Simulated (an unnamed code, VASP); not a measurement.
# SiO2: VASP beside the unnamed code, part 2 of 2

Wanted: the spread between two codes on one cell, functional and k mesh. Of the first pair: The structure shown is the start of the unnamed-code relaxation below; VASP solves that cell, so the two are compared at the walk's first step.

VASP 6.6.1 and the unnamed code.

So far: The starting structure; the unnamed code: relaxation, PBE; VASP: single point, PBE, start cell, pair 1.

**3. VASP: single point, PBE, start cell, pair 1 (continued)**

Level of this step: PBE; plane waves and PAW (Si, O) (VASP).

Numbers of over 12 decimals in the logs are rounded to 6 here.

From OUTCAR (step 3):

```text
ion  position               nearest neighbor table
   1  0.333  0.333  0.328-   2 1.93   2 1.93   3 1.93   2 1.93   3 1.93   3 1.93
   2  0.000  0.000  0.295-   1 1.93   1 1.93   1 1.93
   3  0.667  0.667  0.362-   1 1.93   1 1.93   1 1.93

  LATTYP: Found a hexagonal cell.
 ALAT       =     2.9334426127
 C/A-ratio  =     9.3691347092

 Subroutine GETGRP returns: Found 12 space group operations
 (whereof  6 operations were pure point group operations)

The static configuration has the point symmetry C_3v.
 The point group associated with its full space group is D_3d.

 Found     14 irreducible k-points:

   k-points           NKPTS =     14   k-points in BZ     NKDIM =     14   number of bands    NBANDS=     14

   dimension x,y,z NGX =    24 NGY =   24 NGZ =  210
   dimension x,y,z NGXF=    48 NGYF=   48 NGZF=  420

   ENCUT  =  520.0 eV  38.22 Ry    6.18 a.u.   5.45  5.45 51.10*2*pi/ulx,y,z

   NELECT =      16.0000    total number of electrons

 k-points in reciprocal lattice and weights: Automatic mesh
   0.00000000  0.00000000  0.00000000       0.010
   0.10000000  0.00000000  0.00000000       0.060
   0.20000000  0.00000000  0.00000000       0.060
   0.30000000  0.00000000  0.00000000       0.060
   0.40000000 -0.00000000  0.00000000       0.060
   0.50000000 -0.00000000  0.00000000       0.030
   0.20000000  0.10000000  0.00000000       0.060
   0.30000000  0.10000000  0.00000000       0.120
   0.40000000  0.10000000  0.00000000       0.120
[...]
-0.40000000  0.20000000  0.00000000       0.060
  -0.40000000  0.30000000  0.00000000       0.060

 dipolmoment           0.000000      0.000000     -0.000003 electrons x Angstroem

 average (electrostatic) potential at core
       1 -95.9075       2 -80.5553       3 -80.5553

 E-fermi :  -4.8837

 k-point     1 :       0.0000    0.0000    0.0000
  band No.  band energies     occupation
    ...
      4      -8.8013      2.00000
      5      -8.8013      2.00000
      6      -8.0348      2.00000
      7      -8.0348      2.00000
      8      -7.2444      2.00000
      9      -2.9672      0.00000
     10      -0.3921      0.00000
     11       1.6217      0.00000
     12       1.6524      0.00000
     13       1.9771      0.00000
    ...

 k-point     2 :       0.1000    0.0000    0.0000
  band No.  band energies     occupation
    ...
      4      -9.5493      2.00000
      5      -9.0643      2.00000
      6      -8.3730      2.00000
      7      -7.9397      2.00000
      8      -6.9975      2.00000
      9      -2.3665      0.00000
     10      -0.0237      0.00000
     11       1.8287      0.00000
     12       1.8517      0.00000
     13       2.1868      0.00000
    ...

 k-point     3 :       0.2000    0.0000    0.0000
  band No.  band energies     occupation
    ...
      4     -10.5611      2.00000
      5      -9.5551      2.00000
      6      -8.8213      2.00000
      7      -7.8757      2.00000
      8      -6.8127      2.00000
      9      -1.2807      0.00000
     10       0.6826      0.00000
     11       2.2474      0.00000
     12       2.5470      0.00000
     13       2.8325      0.00000
    ...

  Total       -8.2741549     -8.2741539     -2.4041799      0.0000016     -0.0000000     -0.0000000
  in kB      -64.7248777    -64.7248696    -18.8067845      0.0000127     -0.0000000     -0.0000000
  external PRESSURE =     -49.4188440 kB  Pullay stress =       0.0000000 kB

  energy-cutoff  :      520.00
  volume of cell :      204.82
      direct lattice vectors                 reciprocal lattice vectors
     2.933443000  0.000000000  0.000000000     0.340896346 -0.196816542  0.000000000
     1.466721000  2.540436000  0.000000000     0.000000000  0.393633219  0.000000000
     0.000000000  0.000000000 27.483819000     0.000000000  0.000000000  0.036385045

 POSITION                                       TOTAL-FORCE (eV/Angst)
 -----------------------------------------------------------------------------------
      1.46672      0.84681      9.01537         0.000000      0.000000      0.000000
      0.00000      0.00000      8.09442        -0.000000      0.000000      1.278480
      2.93344      1.69362      9.93633         0.000000     -0.000000     -1.278480
 -----------------------------------------------------------------------------------
    total drift:                               -0.000458     -0.000000     -0.001728

  FREE ENERGIE OF THE ION-ELECTRON SYSTEM (eV)
  ---------------------------------------------------
  free  energy   TOTEN  =       -22.0327813898 eV

  energy  without entropy=      -22.0327813898  energy(sigma->0) =      -22.03278139

 vacuum level on the upper side and lower side of the slab         1.862         1.862

 total charge
# of ion       s       p       d       tot
------------------------------------------
    1        0.592   0.703   0.000   1.296
    2        1.564   3.460   0.000   5.024
    3        1.564   3.460   0.000   5.024
--------------------------------------------------
tot          3.721   7.624   0.000  11.344

[... 3 further parts left out ...]
```

**4. Differences**

Known differences besides the potentials themselves: the unnamed code cuts the interaction across the vacuum, VASP repeats the sheet with a dipole correction (LDIPOL); the cutoff is 420 eV in the unnamed code and 520 eV in VASP. Total energies have different zeros and are not compared.

Forces (eV/Å; atoms numbered as in POSCAR):

| atom | unnamed code x, y, z | VASP x, y, z |
| --- | --- | --- |
| Si1 | 0.000, 0.000, 0.000 | 0.000, 0.000, 0.000 |
| O2 | 0.000, 0.000, 1.293 | 0.000, 0.000, 1.278 |
| O3 | 0.000, 0.000, -1.293 | 0.000, 0.000, -1.278 |

The forces differ by 6.9 meV/Å r.m.s., which is 1.1 % of the r.m.s. force of 0.603 eV/Å (both taken over all components). Where the cell holds vacuum, a pressure given here is an average over it and none of the material.

**5. The unnamed code: relaxation, PBE**

This run makes the geometry at which the two programs are then compared.

The structure compared here is the end of the unnamed-code relaxation.

This is the run of step 2 again, met here at its other cell.

**6. VASP: single point, PBE, relaxed cell, pair 2**

The same cell, functional, mesh and smearing now go to VASP, with its own data sets.

File INCAR:

```
SYSTEM = SiO2
PREC = Accurate
ENCUT = 520
EDIFF = 1E-06
NELM = 120
ISMEAR = -1
SIGMA = 0.05
LREAL = .FALSE.
ALGO = Normal
GGA = PE
NBANDS = 14
LORBIT = 11
LWAVE = .FALSE.
LCHARG = .FALSE.
ISIF = 2
LDIPOL = .TRUE.
IDIPOL = 3
DIPOL = 0.5 0.5 0.328
LVHAR = .TRUE.
LASPH = .TRUE.
GGA_COMPAT = .FALSE.
EFERMI = MIDGAP
NELMDL = -8
```

File POSCAR:

```
SiO2
1.0
    2.6982248279      0.0000000000      0.0000000000
    1.3491124140      2.3367312461      0.0000000000
    0.0000000000      0.0000000000     27.4838192996
Si O
1 2
Direct
    0.3333333333      0.3333333333      0.3280247638
    0.0000000000      0.0000000000      0.2947014985
    0.6666666667      0.6666666667      0.3613480291
```

File KPOINTS:

```
Automatic mesh
0
Gamma
10 10 1
0 0 0
```

The projector-augmented-wave data sets are Si and O (PBE family, release 64).

Started as:

```bash
$ mpirun -np 1 vasp_std
```

Output:

```text
[... set-up lines as in an earlier step ...]
 entering main loop
       N       E                     dE             d eps       ncg     rms          rms(c)
DAV:   1     0.118845405308E+03    0.11885E+03   -0.66129E+03   448   0.847E+02
DAV:   2    -0.133493203581E+02   -0.13219E+03   -0.12170E+03   634   0.190E+02
DAV:   3    -0.247382023329E+02   -0.11389E+02   -0.11305E+02   542   0.712E+01
DAV:   4    -0.249126059823E+02   -0.17440E+00   -0.17421E+00   512   0.987E+00
[...]
DAV:  22    -0.227641792634E+02   -0.57744E-05   -0.97480E-08   394   0.143E-03    0.339E-04
DAV:  23    -0.227641826437E+02   -0.33804E-05   -0.87918E-08   370   0.116E-03    0.156E-04
DAV:  24    -0.227641829505E+02   -0.30680E-06   -0.14910E-08   406   0.580E-04
   1 F= -.22764183E+02 E0= -.22764183E+02  d E =0.000000E+00
```

Parts of OUTCAR (step 6):

```text
  Total        0.1464709      0.1464709     -0.0316329      0.0000000     -0.0000000     -0.0000000
  in kB        1.3542472      1.3542472     -0.2924732      0.0000000     -0.0000000     -0.0000000
  external PRESSURE =       0.8053404 kB  Pullay stress =       0.0000000 kB

 POSITION                                       TOTAL-FORCE (eV/Angst)
 -----------------------------------------------------------------------------------
      1.34911      0.77891      9.01537        -0.000000     -0.000000      0.000000
      0.00000      0.00000      8.09952         0.000000      0.000000     -0.012107
      2.69822      1.55782      9.93122        -0.000000      0.000000      0.012107
 -----------------------------------------------------------------------------------
    total drift:                                0.000000      0.000000     -0.000204

  FREE ENERGIE OF THE ION-ELECTRON SYSTEM (eV)
  ---------------------------------------------------
  free  energy   TOTEN  =       -22.7641829505 eV

  energy  without entropy=      -22.7641829505  energy(sigma->0) =      -22.76418295

[... 1 part as in an earlier step ...]

[... 2 further parts left out ...]
[key lines of the parts left out:]
E-fermi :  -3.5863
```

**7. Side by side**

Both answers:

| quantity | unnamed code | VASP | difference |
| --- | --- | --- | --- |
| gap on the k mesh (eV) | 6.614 | 6.588 | +0.026 |

The largest component of a force difference here is 14 meV/Å. A gap on the mesh is an upper bound, since the band edges may lie between its points. Where the cell holds vacuum, a pressure given here is an average over it and none of the material.

**8. Outcome**

```yaml
r_m_s_force_difference_single_point_pbe_start_cell_pair_1: 1.1 % of the r.m.s. force
difference_in_gap_on_the_k_mesh_single_point_pbe_relaxed_cell_pair_2: 0.026 eV
r_m_s_force_difference_single_point_pbe_relaxed_cell_pair_2: 6.6 meV/Å
```

In words: The r.m.s. force difference is 6.6 meV/Å (single point, PBE, relaxed cell, pair 2), within the 12 meV/Å picked in this series as the mark of a large difference. Such differences can come from data sets, numerical settings and the points named under the comparisons, not from the functional's error against experiment.

[Lines on the potential files, build, host, timing and source positions are cut from VASP's logs without a mark.]

[Logs are printed without paths, hosts, clocks, repeated set-up lines and the standing remarks that a program may print on its own settings, such as how far it seeks lower states.]

[Hosts, paths, dates, database ids (printed as entryN), source tags and the programs' standing remarks are cut or masked in the printed files.]

[VASP runs that did not converge can be left out without a line of their own.]
